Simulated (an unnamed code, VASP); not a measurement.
# ZnS: VASP beside the unnamed code, part 2 of 2

Aim: how closely do two programs agree when they are given the same cell, functional and k mesh? The cell is taken from a series of runs on this material, whose earlier steps may have relaxed, scaled, displaced or heated it; both programs get it as it stands.

VASP 6.6.1 and the unnamed code.

So far: Set-up; the unnamed code: zone-centre phonons, LDA.

### Step 3. VASP: zone-centre phonons, LDA

Level of this step: LDA; plane waves and PAW (Zn, S) (VASP).

The same cell, functional (in two slightly different forms) and mesh now go to VASP, with its own data sets.

Lines of VASP's logs that name or quote its potential files are left out.

INCAR

```
SYSTEM = ZnS
PREC = Accurate
ENCUT = 500
EDIFF = 1E-08
NELM = 120
ISMEAR = 0
SIGMA = 0.01
LREAL = .FALSE.
ALGO = Normal
GGA = PW92
NBANDS = 15
LORBIT = 11
LWAVE = .FALSE.
LCHARG = .FALSE.
ISIF = 2
IBRION = 8
LEPSILON = .TRUE.
LASPH = .TRUE.
GGA_COMPAT = .FALSE.
EFERMI = MIDGAP
KPAR = 2
```

POSCAR

```
ZnS
1.0
    0.0000000000      2.6350490922      2.6350490922
    2.6350490922      0.0000000000      2.6350490922
    2.6350490922      2.6350490922      0.0000000000
Zn S
1 1
Direct
    0.2500000000      0.2500000000      0.2500000000
    0.0000000000      0.0000000000      0.0000000000
```

KPOINTS

```
Automatic mesh
0
Gamma
12 12 12
0 0 0
```

PAW data sets: Zn and S (LDA family, release 64).

Launch:

```console
> mpirun -np 2 vasp_std
```

Numbers of over 12 decimals in the logs are rounded to 6 here.

Log:

```text
[banner, memory and clock lines left out]
running    2 mpi-ranks, on    1 nodes
 distrk:  each k-point on    1 cores,    2 groups
 distr:  one band on    1 cores,    1 groups

 POSCAR found type information on POSCAR ZnS
 POSCAR found :  2 types and       2 ions
|                                                                             |
|               ----> ADVICE to this user running VASP <----                  |
|                                                                             |
|     You enforced a specific xc type in the INCAR file but a different       |
|     [... a line on the potential file left out ...]
|     I HOPE YOU KNOW WHAT YOU ARE DOING!                                     |
|                                                                             |

 LDA part: xc-table for (Slater(with rela. corr.)+PW92), standard interpolation
 POSCAR, INCAR and KPOINTS ok, starting setup
 FFT: planning ... GRIDC
 FFT: planning ... GRID_SOFT
 FFT: planning ... GRID
 WAVECAR not read
 entering main loop
       N       E                     dE             d eps       ncg     rms          rms(c)
DAV:   1     0.794297258264E+02    0.79430E+02   -0.85180E+03  2160   0.143E+03
DAV:   2    -0.367990903632E+01   -0.83110E+02   -0.77740E+02  2419   0.265E+02
DAV:   3    -0.859670325385E+01   -0.49168E+01   -0.48944E+01  2685   0.617E+01
DAV:   4    -0.864568276088E+01   -0.48980E-01   -0.48965E-01  2643   0.644E+00
DAV:   5    -0.864622418456E+01   -0.54142E-03   -0.54141E-03  2713   0.654E-01    0.788E+00
DAV:   6    -0.823997976609E+01    0.40624E+00   -0.81083E-01  3235   0.341E+01    0.601E+00
DAV:   7    -0.820937286063E+01    0.30607E-01   -0.25970E-01  2608   0.551E+00    0.286E+00
DAV:   8    -0.820321349571E+01    0.61594E-02   -0.59904E-03  3252   0.142E+00    0.663E-01
DAV:   9    -0.820263459634E+01    0.57890E-03   -0.13049E-03  2447   0.276E-01    0.775E-02
DAV:  10    -0.820264914984E+01   -0.14554E-04   -0.91044E-05  2727   0.907E-02    0.313E-02
DAV:  11    -0.820264650668E+01    0.26432E-05   -0.11166E-05  3366   0.739E-02    0.662E-03
DAV:  12    -0.820264659556E+01   -0.88885E-07   -0.12309E-06  2643   0.155E-02    0.320E-03
DAV:  13    -0.820264660738E+01   -0.11820E-07   -0.83333E-08  2832   0.360E-03    0.281E-04
DAV:  14    -0.820264660776E+01   -0.37926E-09   -0.20522E-09  1528   0.117E-03
   1 F= -.82026466E+01 E0= -.82026466E+01  d E =0.000000E+00
 Linear response reoptimize wavefunctions to high precision
DAV:   1    -0.820264660791E+01   -0.15416E-09   -0.55874E-10  1696   0.303E-04
DAV:   2    -0.820264660796E+01   -0.42746E-10   -0.11489E-10  1276   0.116E-04
 Linear response G [H, r] |phi>, progress :
  Direction:   1
       N       E                     dE             d eps       ncg     rms
RMM:   1    -0.500564805495E+02   -0.50056E+02    0.13265E+02  3680   0.730E+01
RMM:   2    -0.506039035494E+02   -0.54742E+00   -0.10251E+01  3678   0.268E+01
RMM:   3    -0.507926216757E+02   -0.18872E+00   -0.77544E-01  4031   0.665E+00
RMM:   4    -0.508005489282E+02   -0.79273E-02   -0.24761E-02  4143   0.137E+00
RMM:   5    -0.508013671263E+02   -0.81820E-03   -0.31769E-03  4230   0.324E-01
RMM:   6    -0.508013162767E+02    0.50850E-04   -0.41073E-05  4222   0.879E-02
RMM:   7    -0.508013401826E+02   -0.23906E-04   -0.77308E-05  4281   0.260E-02
RMM:   8    -0.508013332946E+02    0.68880E-05    0.28773E-05  4314   0.880E-03
RMM:   9    -0.508013358873E+02   -0.25927E-05   -0.25136E-06  3933   0.290E-03
RMM:  10    -0.508013356401E+02    0.24716E-06    0.31808E-06  3237   0.117E-03
RMM:  11    -0.508013358914E+02   -0.25129E-06    0.41731E-07  2854   0.457E-04
RMM:  12    -0.508013358896E+02    0.18741E-08    0.10545E-06  2425   0.249E-04
RMM:  13    -0.508013358863E+02    0.32758E-08    0.90702E-07  2153   0.151E-04
RMM:  14    -0.508013359675E+02   -0.81159E-07    0.53676E-07  2004   0.123E-04
RMM:  15    -0.508013359629E+02    0.45816E-08    0.52243E-07  1840   0.110E-04
RMM:  16    -0.508013359756E+02   -0.12768E-07    0.72382E-07  1707   0.105E-04
RMM:  17    -0.508013359712E+02    0.44386E-08   -0.12500E-07  1605   0.103E-04
RMM:  18    -0.508013359815E+02   -0.10340E-07   -0.44782E-07  1493   0.102E-04
 Linear response G [H, r] |phi>, progress :
  Direction:   2
       N       E                     dE             d eps       ncg     rms
RMM:   1    -0.519822408992E+02   -0.51982E+02    0.93869E+01  3703   0.712E+01
RMM:   2    -0.523335907663E+02   -0.35135E+00   -0.92995E+00  3638   0.258E+01
RMM:   3    -0.524698184725E+02   -0.13623E+00   -0.65900E-01  4004   0.612E+00
RMM:   4    -0.524758153126E+02   -0.59968E-02   -0.20806E-02  4179   0.127E+00
RMM:   5    -0.524765799989E+02   -0.76469E-03   -0.31072E-03  4200   0.307E-01
RMM:   6    -0.524765130806E+02    0.66918E-04   -0.13010E-05  4218   0.843E-02
[...]
RMM:  15    -0.414306174197E+02   -0.30555E-09   -0.36348E-06  1768   0.821E-05
RMM:  16    -0.414306174200E+02   -0.28979E-09   -0.39048E-06  1629   0.787E-05
RMM:  17    -0.414306174200E+02   -0.39755E-10   -0.32598E-06  1541   0.768E-05
RMM:  18    -0.414306174191E+02    0.98154E-09   -0.34472E-06  1473   0.766E-05
 Linear response to external field (no local field effect), progress :
  Direction:   1
       N       E                     dE             d eps       ncg     rms          rms(c)
[...]
RMM:   1    -0.542044420744E+00   -0.54204E+00   -0.20473E+00 10926   0.384E+00
RMM:   2    -0.567491510925E+00   -0.25447E-01   -0.13442E-02 15136   0.834E-01    0.141E+00
RMM:   3    -0.531927922297E+00    0.35564E-01   -0.24493E-02 14725   0.859E-01    0.735E-01
RMM:   4    -0.537161068508E+00   -0.52331E-02   -0.16762E-02 15036   0.708E-01    0.183E-01
RMM:   5    -0.543601531820E+00   -0.64405E-02   -0.89352E-04 15030   0.186E-01    0.398E-02
RMM:   6    -0.544262115011E+00   -0.66058E-03   -0.12951E-04 15001   0.670E-02    0.238E-02
RMM:   7    -0.544533528360E+00   -0.27141E-03   -0.14554E-05 15120   0.204E-02    0.172E-03
RMM:   8    -0.544542431587E+00   -0.89032E-05   -0.10032E-06 15783   0.437E-03    0.769E-04
RMM:   9    -0.544540052664E+00    0.23789E-05   -0.16024E-08 15971   0.140E-03    0.397E-04
RMM:  10    -0.544544147466E+00   -0.40948E-05   -0.96022E-08 14901   0.402E-04    0.170E-04
RMM:  11    -0.544543224624E+00    0.92284E-06   -0.40131E-08 13534   0.170E-04    0.198E-05
RMM:  12    -0.544543173700E+00    0.50924E-07   -0.15751E-08  9582   0.728E-05    0.233E-06
 change of polarisation eV/A/(eV/A) component  1 :     1.035     0.208     0.128
 dielectric tensor                  component  1 :     6.118     1.031     0.632
 Linear response to external field, progress :
  Direction:   2
       N       E                     dE             d eps       ncg     rms          rms(c)
RMM:   1    -0.542044819270E+00   -0.54204E+00   -0.20473E+00 10922   0.384E+00
RMM:   2    -0.567491389255E+00   -0.25447E-01   -0.13441E-02 15139   0.834E-01    0.141E+00
RMM:   4    -0.537159228153E+00   -0.52292E-02   -0.16742E-02 15031   0.708E-01    0.183E-01
RMM:   5    -0.543597795176E+00   -0.64386E-02   -0.86203E-04 15029   0.186E-01    0.397E-02
RMM:   6    -0.544262194686E+00   -0.66440E-03   -0.12092E-04 14994   0.670E-02    0.238E-02
RMM:   7    -0.544533603888E+00   -0.27141E-03   -0.10736E-05 15115   0.204E-02    0.171E-03
RMM:   8    -0.544542897043E+00   -0.92932E-05   -0.80387E-07 15786   0.436E-03    0.769E-04
RMM:   9    -0.544540547979E+00    0.23491E-05   -0.47349E-08 15963   0.139E-03    0.397E-04
RMM:  10    -0.544544624889E+00   -0.40769E-05   -0.69807E-08 14878   0.400E-04    0.170E-04
RMM:  11    -0.544543708199E+00    0.91669E-06   -0.15641E-08 13537   0.170E-04    0.198E-05
RMM:  12    -0.544543660494E+00    0.47705E-07   -0.11913E-08  9559   0.724E-05    0.233E-06
 change of polarisation eV/A/(eV/A) component  2 :     0.171     1.035     0.118
 dielectric tensor                  component  2 :     0.845     6.118     0.585
 Linear response to external field, progress :
  Direction:   3
       N       E                     dE             d eps       ncg     rms          rms(c)
RMM:   1    -0.542033389529E+00   -0.54203E+00   -0.20472E+00 10925   0.384E+00
RMM:   2    -0.567487522040E+00   -0.25454E-01   -0.13430E-02 15135   0.834E-01    0.141E+00
RMM:   3    -0.531929765432E+00    0.35558E-01   -0.24519E-02 14727   0.859E-01    0.735E-01
RMM:   4    -0.537157956185E+00   -0.52282E-02   -0.16728E-02 15035   0.708E-01    0.183E-01
RMM:   5    -0.543599097982E+00   -0.64411E-02   -0.86130E-04 15024   0.186E-01    0.398E-02
RMM:   6    -0.544261457301E+00   -0.66236E-03   -0.12026E-04 14995   0.670E-02    0.238E-02
RMM:   7    -0.544533639655E+00   -0.27218E-03   -0.10733E-05 15119   0.204E-02    0.172E-03
RMM:   8    -0.544542899695E+00   -0.92600E-05   -0.80418E-07 15776   0.437E-03    0.769E-04
RMM:   9    -0.544540547456E+00    0.23522E-05   -0.41904E-08 15955   0.140E-03    0.397E-04
RMM:  10    -0.544544626092E+00   -0.40786E-05   -0.70113E-08 14873   0.401E-04    0.171E-04
RMM:  11    -0.544543710909E+00    0.91518E-06   -0.13251E-08 13543   0.170E-04    0.196E-05
RMM:  12    -0.544543661833E+00    0.49076E-07   -0.95117E-09  9547   0.725E-05    0.231E-06
 change of polarisation eV/A/(eV/A) component  3 :     0.142     0.194     1.035
 dielectric tensor                  component  3 :     0.703     0.959     6.118
 Linear response DOF=           2
 Linear response progress:
  Degree of freedom:   1/  2
       N       E                     dE             d eps       ncg     rms          rms(c)
RMM:   1    -0.212531240421E+00   -0.21253E+00    0.34597E-03 11881   0.219E+00
RMM:   2    -0.210451965295E+00    0.20793E-02   -0.30493E-03 13439   0.480E-01    0.127E-01
RMM:   3    -0.210258064352E+00    0.19390E-03   -0.78183E-05 15898   0.703E-02    0.742E-02
RMM:   4    -0.210008603484E+00    0.24946E-03   -0.15089E-05 15740   0.275E-02    0.426E-03
RMM:   5    -0.210008653163E+00   -0.49679E-07   -0.97573E-07 16493   0.473E-03    0.148E-03
RMM:   6    -0.210013370024E+00   -0.47169E-05    0.10446E-07 16273   0.147E-03    0.280E-04
RMM:   7    -0.210013860804E+00   -0.49078E-06   -0.61116E-08 16599   0.373E-04    0.129E-04
RMM:   8    -0.210013860975E+00   -0.17111E-09    0.81126E-10 15879   0.159E-04    0.331E-05
 first order change of Fermi-energy   0.30222E+00
 force on displaced ion       1 direction 1 :  -7.113  -0.000  -0.000
 Born effective charge ion    1 direction 1 :   1.890   0.000   0.000
 Linear response progress:
  Degree of freedom:   2/  2
       N       E                     dE             d eps       ncg     rms          rms(c)
RMM:   1    -0.105288005938E+00   -0.10529E+00    0.53748E-02 20869   0.233E+00
RMM:   2    -0.103004389299E+00    0.22836E-02   -0.50318E-03 13559   0.688E-01    0.178E-01
RMM:   3    -0.103411146255E+00   -0.40676E-03   -0.35124E-04 14623   0.152E-01    0.891E-02
RMM:   4    -0.103820268429E+00   -0.40912E-03   -0.60792E-05 14789   0.546E-02    0.172E-02
RMM:   5    -0.103831837459E+00   -0.11569E-04   -0.56281E-06 15378   0.136E-02    0.952E-03
RMM:   6    -0.103816400668E+00    0.15437E-04   -0.93311E-07 15109   0.402E-03    0.480E-03
RMM:   7    -0.103819378368E+00   -0.29777E-05   -0.54551E-08 14988   0.133E-03    0.663E-04
RMM:   8    -0.103819600234E+00   -0.22187E-06   -0.22188E-08 15961   0.296E-04    0.126E-04
RMM:   9    -0.103819078690E+00    0.52154E-06   -0.91313E-10 15769   0.953E-05    0.430E-05
RMM:  10    -0.103819239321E+00   -0.16063E-06   -0.60770E-09 15608   0.391E-05    0.723E-06
RMM:  11    -0.103819247056E+00   -0.77351E-08   -0.72678E-10 15623   0.172E-05    0.542E-06
 first order change of Fermi-energy  -0.30198E+00
 force on displaced ion       2 direction 1 :  -7.107   0.000   0.000
 Born effective charge ion    2 direction 1 :  -1.891   0.000   0.000
 Born effective charges drift removed
 Linear response finished
```

From OUTCAR (step 3):

```text
ion  position               nearest neighbor table
   1  0.250  0.250  0.250-   2 2.28   2 2.28   2 2.28   2 2.28
   2  0.000  0.000  0.000-   1 2.28   1 2.28   1 2.28   1 2.28

  LATTYP: Found a face centered cubic cell.
 ALAT       =     5.2700981844

 Subroutine GETGRP returns: Found 24 space group operations
 (whereof 24 operations were pure point group operations)

The static configuration has the point symmetry T_d .

 Found     72 irreducible k-points:

   k-points           NKPTS =     72   k-points in BZ     NKDIM =     72   number of bands    NBANDS=     15

   dimension x,y,z NGX =    28 NGY =   28 NGZ =   28
   dimension x,y,z NGXF=    56 NGYF=   56 NGZF=   56

   ENCUT  =  500.0 eV  36.75 Ry    6.06 a.u.   6.79  6.79  6.79*2*pi/ulx,y,z

   NELECT =      18.0000    total number of electrons

 k-points in reciprocal lattice and weights: Automatic mesh
   0.00000000  0.00000000  0.00000000       0.001
   0.08333333  0.00000000  0.00000000       0.005
   0.16666667  0.00000000  0.00000000       0.005
   0.25000000  0.00000000  0.00000000       0.005
   0.33333333  0.00000000  0.00000000       0.005
   0.41666667  0.00000000  0.00000000       0.005
   0.50000000  0.00000000  0.00000000       0.002
   0.08333333  0.08333333  0.00000000       0.003
   0.16666667  0.08333333  0.00000000       0.014
[...]
-0.33333333  0.50000000  0.16666667       0.007
  -0.25000000  0.50000000  0.25000000       0.003

 average (electrostatic) potential at core
       1 -36.9478       2 -88.6421

  Total        0.3550274      0.3550274      0.3550274      0.0000000      0.0000000      0.0000000
  in kB       15.5444848     15.5444848     15.5444848      0.0000000      0.0000000      0.0000000
  external PRESSURE =      15.5444848 kB  Pullay stress =       0.0000000 kB

  energy-cutoff  :      500.00
  volume of cell :       36.59
      direct lattice vectors                 reciprocal lattice vectors
     0.000000000  2.635049092  2.635049092    -0.189749785  0.189749785  0.189749785
     2.635049092  0.000000000  2.635049092     0.189749785 -0.189749785  0.189749785
     2.635049092  2.635049092  0.000000000     0.189749785  0.189749785 -0.189749785

 POSITION                                       TOTAL-FORCE (eV/Angst)
 -----------------------------------------------------------------------------------
      1.31752      1.31752      1.31752         0.000000      0.000000      0.000000
      0.00000      0.00000      0.00000        -0.000000     -0.000000     -0.000000
 -----------------------------------------------------------------------------------
    total drift:                               -0.000001     -0.000001     -0.000001

 MACROSCOPIC STATIC DIELECTRIC TENSOR (including local field effects in DFT)
 ------------------------------------------------------
           6.118076    -0.000000     0.000000
          -0.000000     6.118076     0.000000
           0.000000    -0.000000     6.118076
 ------------------------------------------------------

 PIEZOELECTRIC TENSOR (including local field effects)  for field in x, y, z        (C/m^2)
          XX          YY          ZZ          XY          YZ          ZX
  --------------------------------------------------------------------------------
  x     0.00000     0.00000    -0.00000     0.00000     0.65465     0.00000
  y     0.00000     0.00000    -0.00000     0.00000    -0.00000     0.65465
  z    -0.00000    -0.00000     0.00000     0.65465     0.00000     0.00000

 BORN EFFECTIVE CHARGES (including local field effects) (in |e|, cummulative output)
 ---------------------------------------------------------------------------------
 ion    1
    1     1.89040    -0.00000     0.00000
    2     0.00000     1.89040    -0.00000
    3     0.00000    -0.00000     1.89040
 ion    2
    1    -1.89040     0.00000    -0.00000
    2    -0.00000    -1.89040     0.00000
    3    -0.00000     0.00000    -1.89040

 Eigenvectors and eigenvalues of the dynamical matrix
 ----------------------------------------------------

   1 f  =    8.986184 THz    56.461859 2PiTHz  299.746834 cm-1    37.163854 meV
             X         Y         Z           dx          dy          dz
      1.317525  1.317525  1.317525     0.573776    0.000000    0.000000
      0.000000  0.000000  0.000000    -0.819013    0.000000    0.000000

   2 f  =    8.986184 THz    56.461859 2PiTHz  299.746834 cm-1    37.163854 meV
             X         Y         Z           dx          dy          dz
      1.317525  1.317525  1.317525    -0.000000   -0.573776    0.000000
      0.000000  0.000000  0.000000     0.000000    0.819013    0.000000

   3 f  =    8.986184 THz    56.461859 2PiTHz  299.746834 cm-1    37.163854 meV
             X         Y         Z           dx          dy          dz
      1.317525  1.317525  1.317525     0.000000    0.000000   -0.573776
      0.000000  0.000000  0.000000     0.000000    0.000000    0.819013

   4 f/i=    0.001796 THz     0.011284 2PiTHz    0.059903 cm-1     0.007427 meV
             X         Y         Z           dx          dy          dz
      1.317525  1.317525  1.317525     0.000000    0.000000    0.819013
      0.000000  0.000000  0.000000     0.000000    0.000000    0.573776

   5 f/i=    0.001796 THz     0.011284 2PiTHz    0.059903 cm-1     0.007427 meV
             X         Y         Z           dx          dy          dz
      1.317525  1.317525  1.317525    -0.816262    0.067063    0.000000
      0.000000  0.000000  0.000000    -0.571849    0.046982    0.000000

   6 f/i=    0.001796 THz     0.011284 2PiTHz    0.059903 cm-1     0.007427 meV
             X         Y         Z           dx          dy          dz
      1.317525  1.317525  1.317525     0.067063    0.816262    0.000000
      0.000000  0.000000  0.000000     0.046982    0.571849    0.000000

 MACROSCOPIC STATIC DIELECTRIC TENSOR IONIC CONTRIBUTION
 ------------------------------------------------------
           2.485515    -0.000000     0.000000
          -0.000000     2.485515    -0.000000
           0.000000    -0.000000     2.485515
 ------------------------------------------------------

 ELASTIC MODULI CONTR FROM IONIC RELAXATION (kBar)
 Direction    XX          YY          ZZ          XY          YZ          ZX
 --------------------------------------------------------------------------------
 XX          -0.0000     -0.0000      0.0000     -0.0000      0.0000     -0.0000
 YY          -0.0000     -0.0000     -0.0000     -0.0000     -0.0000     -0.0000
 ZZ           0.0000     -0.0000     -0.0000      0.0000     -0.0000     -0.0000
 XY          -0.0000     -0.0000      0.0000   -319.6591      0.0000      0.0000
 YZ           0.0000     -0.0000     -0.0000      0.0000   -319.6591      0.0000
 ZX          -0.0000     -0.0000     -0.0000      0.0000      0.0000   -319.6591
 --------------------------------------------------------------------------------

 PIEZOELECTRIC TENSOR IONIC CONTR  for field in x, y, z        (C/m^2)
          XX          YY          ZZ          XY          YZ          ZX
  --------------------------------------------------------------------------------
  x     0.00000    -0.00000    -0.00000    -0.00000    -0.83873     0.00000
  y    -0.00000    -0.00000    -0.00000     0.00000    -0.00000    -0.83873
  z    -0.00000    -0.00000     0.00000    -0.83873    -0.00000     0.00000
```

The dielectric response converges more slowly with the mesh than energies do, so tensor and charges may still move on a finer one.

### Step 4. Side by side

Known differences besides the potentials themselves: fixed occupations in the unnamed code, narrow Gaussian smearing in VASP; VASP's run holds the zone centre alone; VASP's response is taken on the typed mesh, the unnamed code refines its own for the field response alone; the cutoff is 420 eV in the unnamed code and 500 eV in VASP; VASP's log shows a relativistic correction to its local exchange, the unnamed code's none. Total energies have different zeros and are not compared.

The two programs side by side:

| quantity | unnamed code | VASP | difference |
| --- | --- | --- | --- |
| ε∞ xx | 6.17 | 6.12 | +0.87 % |
| ε∞ yy | 6.17 | 6.12 | +0.87 % |
| ε∞ zz | 6.17 | 6.12 | +0.87 % |
| Born charge of Zn1 (mean of the diagonal) (e) | 1.88 | 1.89 | -0.01 |
| Born charge of S2 (mean of the diagonal) (e) | -1.88 | -1.89 | +0.01 |
| optical mode 1 to 3 (cm⁻¹) | 298.4 | 299.7 | -0.46 % |

Modes are paired by rising frequency, not by their patterns, so a pair may set unlike modes beside each other; they are those without the splitting of longitudinal modes.

### Step 5. Results

```yaml
r_m_s_difference_of_the_optical_zone_centre_modes_each_program_s_sorted_by_frequency_zone_centre_phonons_lda: 1.4 cm⁻¹
difference_in_eps_infinity_xx_zone_centre_phonons_lda: +0.9 %
```

**Reading.** The r.m.s. difference of the optical zone-centre modes, each program's sorted by frequency is 1.4 cm⁻¹ (zone-centre phonons, LDA). Among the rows given in per cent, the largest difference of the zone-centre phonons, LDA pair is in ε∞ xx, +0.9 %. How closely two codes agree says nothing of how well the functional describes the real material.

[Lines on the potential files, build, host, timing and source positions are cut from VASP's logs without a mark.]

[Logs are printed without paths, hosts, clocks, repeated set-up lines and the standing remarks that a program may print on its own settings, such as how far it seeks lower states.]

[Hosts, paths, dates, database ids (printed as entryN), source tags and the programs' standing remarks are cut or masked in the printed files.]

[VASP runs that did not converge can be left out without a line of their own.]
